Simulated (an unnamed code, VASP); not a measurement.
**MnSe: VASP beside the unnamed code**

Aim: how closely do two programs agree when they are given the same cell, functional and k mesh?

Program: the unnamed code. Level of theory: plane waves, with VASP 6.6.1 beside it; single point at LDA, DFT+U. Results are calculated unless marked as measured.

The database entry behind the starting cell differs from later determinations by our own check (about 0.4 % short), so it need not match the best structure at ambient conditions.

## 1. Set-up

It takes space group Fm-3m (No. 225, cubic). The conventional cell has a = 5.440 Å, b = 5.440 Å, c = 5.440 Å, α = 90.00°, β = 90.00°, γ = 90.00°. Nearest to Mn lie 6 Se at 2.72 Å. Nearest to Se lie 6 Mn at 2.72 Å. Farther neighbours and most contacts between anions are not listed.

## 2. The unnamed code: single point, LDA, DFT+U

The unnamed code runs on its default PAW (the set named soft_2) files.

With cell and atoms fixed, the geometry can't cause a difference; cores, projectors, grids and the points listed under the comparison can.

input.yaml reads:

```yaml
crystal:
  lattice:
    - [0.0, 2.72, 2.72]
    - [2.72, 0.0, 2.72]
    - [2.72, 2.72, 0.0]
  atoms:
    - { symbol: Mn, position: [0.0, 0.0, 0.0], spin: 4.0 }
    - { symbol: Se, position: [0.5, 0.5, 0.5] }
hamiltonian:
  xc: lda
  pseudopotentials: { kind: paw }
  hubbard: { sites: [{ species: Mn, l: d, u_eff: 4.0 }] }
magnetization:
  spin_polarized: true
kpoints:
  mp_grid: { grid: [7, 7, 7] }
scf:
  occupations: { method: fermi_dirac, width: 0.05 }
  n_extra_bands: 8
output:
  forces: true
  stress: true
  eigenvalues: true
```

On the command line:

```bash
$ dft run input.yaml --threads 2 --pin off --max-ram 4608MiB --backend cpu --events-out ev --progress --plain --runs-dir out
```

Numbers of over 12 decimals in the logs are rounded to 6 here.

Output:

```text
Mn: projections on atomic orbitals take those of the free atom [Ne] 3s2 3p6 3d5 4s2, of charge +0.00 (hamiltonian.pseudopotentials.projection_atoms); the dataset's partial waves leave at most 9.0e-7 of an orbital's norm unspanned inside its sphere
Se: projections on atomic orbitals take those of the free atom [Ar] 3d10 4s2 4p4, of charge +0.00 (hamiltonian.pseudopotentials.projection_atoms); the dataset's partial waves leave at most 2.3e-6 of an orbital's norm unspanned inside its sphere
scf.n_extra_bands = 8 over 16 filled bands (N_el = 31.0): the run solves 24 bands
Engine: dft, aarch64-unknown-linux-gnu
Pseudopotentials: kind: paw
Pseudopotential: Mn, paw, valence charge 15, recommended cutoff 420 eV (normal), Mn.paw
Pseudopotential: Se, paw, valence charge 16, recommended cutoff 420 eV (normal), Se.paw
Functional definition: SPW92
  exchange = slater_x
  correlation = pw_c
Crystal: 2 atoms, lattice volume = 40.247 Å³
Basis set: ecut = 420 eV, 749 PW (Γ)
Bands: 24, of which v1, the nominal top of the filled ones, is band 16 counted from 1 (15 counted from 0)
Symmetry: 48 space group operations
Space group: Fm-3m (ITA 225), of the structure as read, at distance tolerance 3.4e-5 Å
Magnetic group: BNS 225.116 (UNI 1618), of the structure as read, at distance tolerance 3.4e-5 Å
k-points: 20 of 343
Non-local potential: Mn, projectors of the file, l = 0: 3, l = 1: 2, l = 2: 3, l = 3: 1
Non-local potential: Se, projectors of the file, l = 0: 2, l = 1: 2, l = 2: 3, l = 3: 1
PAW form: soft (Blöchl's): semilocal exchange-correlation on the pseudo side does not see the compensation charge
PAW frozen core: Mn, regenerated for the run's functional, and the local potential with it (the file was generated under x = pbe(κ = 0.804, μ = 0.219515), c = pbe(β = 0.066725))
PAW frozen core: Se, regenerated for the run's functional, and the local potential with it (the file was generated under x = pbe(κ = 0.804, μ = 0.219515), c = pbe(β = 0.066725))
PAW one-centre angular grid: Mn, 590 points (default); XC on 64 Gauss nodes
PAW one-centre angular grid: Se, 590 points (default); XC on 64 Gauss nodes
Initial density: superposition of atomic densities (chi_scale 0.1, normalization cell, long waves kept (reshape's long-wave potential 0.00 eV rms))
Starting moments: Σ|m| = 4 μB on 1 of 2 sites
Initial wavefunctions: pseudopotential atomic-orbital guess
Functional: x = slater, c = lda
SCF iter   1: F=—  HF=-9225.699539 eV  |F-HF|=—  |Δ(HF+E_count)|=         —  Δρ=1.28e-1 (↑9.81e-2 ↓1.28e-1)  dr2=2.33e1  dr2_m=1.21e-1  M=3.519 μB ∫|m|=3.523 μB  β_m=0.30  ethr=3.10e-3  ⟨swp⟩=5.0  Hψ=4042  notcnv=0
preconditioner: auto → Kerker (q_TF=auto, 2.612 Å⁻¹)  [metal: Δε(μ)=0.017 eV  Ē_g=11.956 eV  σ=0.050 eV  W_gap=0.08  n_scr=14 (ndim 8)  ℏωp=21.1 eV  f_vac=0.000  D(μ)=4.50/eV (n_scr^D=58)]
spin=Collinear: Kerker preconditioning applied to the charge; magnetization (m = ρ↑ − ρ↓) channel mixes plain (no charge-response kernel on spin).
SCF iter   2: F=—  HF=-9223.291720 eV  |F-HF|=—  |Δ(HF+E_count)|=    2.41e0  Δρ=4.63e-2 (↑4.63e-2 ↓4.59e-2)  dr2=2.61e-1  dr2_m=6.92e-1  M=4.876 μB ∫|m|=4.882 μB  β_m=1.00  ethr=3.10e-3  ⟨swp⟩=3.2  Hψ=2417  notcnv=0  defer=61
SCF iter   3: F=—  HF=-9223.235897 eV  |F-HF|=—  |Δ(HF+E_count)|=   5.58e-2  Δρ=1.39e-2 (↑1.39e-2 ↓1.27e-2)  dr2=1.24e-1  dr2_m=1.22e-2  M=4.982 μB ∫|m|=4.988 μB  β_m=1.00  ethr=8.43e-4  ⟨swp⟩=2.6  Hψ=1934  notcnv=0  defer=60
SCF iter   4: F=—  HF=-9223.429502 eV  |F-HF|=—  |Δ(HF+E_count)|=   1.94e-1  Δρ=7.42e-3 (↑7.42e-3 ↓2.71e-3)  dr2=1.82e-2  dr2_m=5.64e-3  M=4.998 μB ∫|m|=5.004 μB  β_m=0.30  ethr=4.00e-4  ⟨swp⟩=2.9  Hψ=2116  notcnv=0  defer=60
Mixer restart at iter 4: flushing history
spin-set hold released at iteration 4 (site moments contracting): the magnetisation degrees of freedom join the quasi-Newton model from the next iteration; the mixer history was flushed
SCF iter   5: F=—  HF=-9223.540409 eV  |F-HF|=—  |Δ(HF+E_count)|=   1.11e-1  Δρ=3.52e-3 (↑3.40e-3 ↓3.52e-3)  dr2=4.98e-3  dr2_m=2.92e-3  M=5.000 μB ∫|m|=5.005 μB  β_m=0.60  ethr=5.86e-5  ⟨swp⟩=2.8  Hψ=1708  notcnv=0  defer=64
SCF iter   6: F=—  HF=-9223.663419 eV  |F-HF|=—  |Δ(HF+E_count)|=   1.23e-1  Δρ=2.86e-3 (↑2.86e-3 ↓1.44e-3)  dr2=1.38e-3  dr2_m=1.36e-3  M=5.000 μB ∫|m|=5.004 μB  β_m=0.61  ethr=1.61e-5  ⟨swp⟩=2.1  Hψ=1797  notcnv=0  defer=64
SCF iter   7: F=—  HF=-9223.664206 eV  |F-HF|=—  |Δ(HF+E_count)|=   7.87e-4  Δρ=7.41e-4 (↑7.41e-4 ↓6.89e-4)  dr2=3.33e-4  dr2_m=1.25e-4  M=5.000 μB ∫|m|=5.004 μB  β_m=0.80  ethr=4.44e-6  ⟨swp⟩=2.0  Hψ=1895  notcnv=0  defer=64
SCF iter   8: F=—  HF=-9223.664300 eV  |F-HF|=—  |Δ(HF+E_count)|=   9.42e-5  Δρ=1.25e-4 (↑1.25e-4 ↓1.22e-4)  dr2=2.54e-5  dr2_m=5.32e-8  M=5.000 μB ∫|m|=5.004 μB  β_m=0.90  ethr=1.08e-6  ⟨swp⟩=1.6  Hψ=1053  notcnv=0  defer=64
SCF iter   9: F=—  HF=-9223.664304 eV  |F-HF|=—  |Δ(HF+E_count)|=   3.66e-6  Δρ=3.58e-5 (↑3.58e-5 ↓3.40e-5)  dr2=9.98e-7  dr2_m=2.61e-7  M=5.000 μB ∫|m|=5.004 μB  β_m=0.95  ethr=8.19e-8  ⟨swp⟩=1.9  Hψ=1022  notcnv=0  defer=64
SCF iter  10: F=—  HF=-9223.664304 eV  |F-HF|=—  |Δ(HF+E_count)|=   2.56e-7  Δρ=1.64e-5 (↑1.64e-5 ↓1.16e-5)  dr2=2.04e-7  dr2_m=4.43e-9  M=5.000 μB ∫|m|=5.004 μB  β_m=0.98  ethr=3.22e-9  ⟨swp⟩=2.5  Hψ=1468  notcnv=0  defer=64
SCF iter  11: F=-9223.664304 eV  HF=-9223.664304 eV  |F-HF|=7.95e-8  |Δ(HF+E_count)|=   1.97e-8  Δρ=5.98e-6 (↑5.98e-6 ↓3.46e-6)  dr2=2.65e-8  dr2_m=3.24e-9  M=5.000 μB ∫|m|=5.004 μB  ethr=3.23e-10  ⟨swp⟩=9.8  Hψ=4627  notcnv=0
SCF 1 converged in 11 iterations: F = -9223.664304 eV  dr2 = 2.65e-8
  greatest PAW one-centre occupation: 1.004 electrons in one spin orbital (limit 2), on the Mn atom at site 0 (counted from 0), in its partial waves of l = 1
SCF converged after 11 iterations
Magnetization: 5.0000 μB (18.0000 up, 13.0000 down)
Absolute magnetization: 5.0002 μB (∫|ρ↑−ρ↓|, with the PAW one-centre terms)
Spin contamination: 0.0108 ħ² per cell (⟨S²⟩ above its minimum at these occupations)
Per-site moments (μB) at R_I (Å): [(4.529046, 1.122), (0.104805, 1.122)]
Free energy (F): -9223.664304 eV
Harris-Foulkes:  -9223.664304 eV  (|F-HF|=7.95e-8)
Internal energy: -9223.663878 eV  (E = F + TS)
E sigma→0 (E₀):  -9223.664091 eV
Entropy (-TS):   -0.000427 eV (-0.213 meV/atom)
Fermi energy:    10.971045 eV
--- Per-component energies (eV) ---
  E_band       = -665.733408
  E_kinetic    = 417.643637
  E_local      = -4415.964069  (includes V_loc(G=0)·N_el)
  E_nonlocal   = -332.787038
  E_hartree    = 2004.169477
  E_xc         = -213.581299
  E_vxc        = -240.018116  (∫ρ·V_xc dr)
  E_hubbard    = 0.578299  (on-site DFT+U / exact-exchange correction)
  E_vhub       = -9.391394  (the Hubbard potential's part of the band-sum identity)
  E_paw        = -3075.307494  (= ΣΔE_a)
  E_vpaw       = -93.543168  (= ΣTr[D̂ρ^β])
  E_aug_tail   = -0.000613  (compensation charges beyond the density's cutoff)
  E_ewald      = -3611.016093
  E_core_change = 2.601315  (= ΣΔE_core)
  E_smearing   = -0.000427  (= −TS)
  E_closure    = 0.000000  (closes the sum)
  Σ components = -9223.664304   (vs F -9223.664304, Δ=0.00e0)
--- Forces (eV/Å), atoms counted from 1 ---
  atom   1  Mn    -0.00000000     0.00000000    -0.00000000
  atom   2  Se     0.00000000     0.00000000    -0.00000000
  max |Σ_I F_I| component: 1.07e-29 eV/Å
--- Stress (GPa, compression-positive) ---
       -1.239487       0.000000      -0.000000
       -0.000000      -1.239487       0.000000
       -0.000000       0.000000      -1.239487
  P = ⅓ Tr σ = -1.2395 GPa (-12.395 kbar)
--- Band table (eV; the first three rows and the last of 40) ---
  k-point 0 ↑: bands = [... 12 lower, 4.9940, 5.0878, 5.0878, 9.5550, 9.5550, 9.5550, 11.7548, 19.0815, ... 4 higher]
  k-point 1 ↑: bands = [... 12 lower, 4.9198, 5.0783, 5.0783, 8.1398, 9.7775, 9.7775, 13.1346, 17.6955, ... 4 higher]
  k-point 2 ↑: bands = [... 12 lower, 4.6299, 5.2237, 5.2237, 6.7131, 10.2729, 10.2729, 13.8262, 16.9607, ... 4 higher]
  k-point 19 ↓: bands = [... 12 lower, 7.6507, 12.5366, 12.9448, 13.2080, 13.2595, 13.5021, 15.6977, 17.7350, ... 4 higher]
Occupation matrices written to <dir>
```

Run time: 3.8 s. Hardware: 2 threads of Arm Neoverse N1, shared host; peak memory 0.32 GiB; 6.9 s of CPU time.

The run ends at a pressure of -1.24 GPa.

## 3. VASP: single point, LDA, DFT+U

The same cell, functional (in two slightly different forms), mesh and smearing now go to VASP, with its own data sets and cutoff.

Lines of VASP's logs that name or quote its potential files are left out.

INCAR reads:

```
SYSTEM = MnSe
PREC = Accurate
ENCUT = 400
EDIFF = 1E-06
NELM = 100
ISMEAR = -1
SIGMA = 0.05
LREAL = .FALSE.
ALGO = Normal
GGA = CA
NBANDS = 19
ISPIN = 2
MAGMOM = 4 0
LDAU = .TRUE.
LDAUTYPE = 2
LDAUL = 2 -1
LDAUU = 4 0
LDAUJ = 0 0
LDAUPRINT = 1
LASPH = .TRUE.
LMAXMIX = 4
LORBIT = 11
LWAVE = .FALSE.
LCHARG = .FALSE.
KPAR = 4
ISIF = 2
```

POSCAR reads:

```
MnSe
1.0
    0.0000000000      2.7200000000      2.7200000000
    2.7200000000      0.0000000000      2.7200000000
    2.7200000000      2.7200000000      0.0000000000
Mn Se
1 1
Direct
    0.0000000000      0.0000000000      0.0000000000
    0.5000000000      0.5000000000      0.5000000000
```

KPOINTS reads:

```
Automatic mesh
0
Gamma
7 7 7
0 0 0
```

PAW data sets: Mn_pv and Se (PBE family, release 64).

On the command line:

```bash
$ mpirun -np 4 vasp_std
```

Output:

```text
[banner, memory and clock lines left out]
running    4 mpi-ranks, on    1 nodes
 distrk:  each k-point on    1 cores,    4 groups
 distr:  one band on    1 cores,    1 groups

 POSCAR found type information on POSCAR MnSe
 POSCAR found :  2 types and       2 ions
|                                                                             |
|               ----> ADVICE to this user running VASP <----                  |
|                                                                             |
|     You enforced a specific xc type in the INCAR file but a different       |
|     [... a line on the potential file left out ...]
|     I HOPE YOU KNOW WHAT YOU ARE DOING!                                     |
|                                                                             |

 LDA part: xc-table for (Slater(with rela. corr.)+CA(PZ))
 , standard interpolation
 POSCAR, INCAR and KPOINTS ok, starting setup
 FFT: planning ... GRIDC
 FFT: planning ... GRID_SOFT
 FFT: planning ... GRID
 WAVECAR not read
 entering main loop
       N       E                     dE             d eps       ncg     rms          rms(c)
DAV:   1     0.132557711956E+03    0.13256E+03   -0.89294E+03  1552   0.825E+02
DAV:   2    -0.610467765027E+01   -0.13866E+03   -0.13120E+03  1626   0.253E+02
DAV:   3    -0.122211689910E+02   -0.61165E+01   -0.60600E+01  1766   0.600E+01
DAV:   4    -0.122831520843E+02   -0.61983E-01   -0.61964E-01  1677   0.619E+00
DAV:   5    -0.122839562016E+02   -0.80412E-03   -0.80411E-03  1668   0.719E-01    0.934E+00
DAV:   6    -0.125623527393E+02   -0.27840E+00   -0.66021E+00  1652   0.292E+01    0.112E+01
DAV:   7    -0.128354557882E+02   -0.27310E+00   -0.54820E-01  1610   0.729E+00    0.606E+00
DAV:   8    -0.128535653532E+02   -0.18110E-01   -0.57632E-02  1675   0.211E+00    0.308E+00
DAV:   9    -0.128505417199E+02    0.30236E-02   -0.13665E-02  1656   0.127E+00    0.339E-01
DAV:  10    -0.128507263597E+02   -0.18464E-03   -0.23477E-03  1628   0.554E-01    0.175E-01
DAV:  11    -0.128507414809E+02   -0.15121E-04   -0.18884E-04  1674   0.127E-01    0.580E-02
DAV:  12    -0.128507532077E+02   -0.11727E-04   -0.43756E-05  1630   0.486E-02    0.318E-02
DAV:  13    -0.128507571325E+02   -0.39248E-05   -0.40029E-06  1651   0.176E-02    0.191E-02
DAV:  14    -0.128507586689E+02   -0.15364E-05   -0.15206E-06  1277   0.103E-02    0.432E-03
DAV:  15    -0.128507587413E+02   -0.72378E-07   -0.24735E-07   814   0.331E-03
   1 F= -.12850759E+02 E0= -.12850442E+02  d E =-.632815E-03  mag=     4.9972
```

Hardware: 4 MPI ranks of Intel Xeon 6975P-C (Granite Rapids), shared host.

[end of part 1 of 2]

[Lines on the potential files, build, host, timing and source positions are cut from VASP's logs without a mark.]

[Logs are printed without paths, hosts, clocks, repeated set-up lines and the standing remarks that a program may print on its own settings, such as how far it seeks lower states.]

[Hosts, paths, dates, database ids (printed as entryN), source tags and the programs' standing remarks are cut or masked in the printed files.]
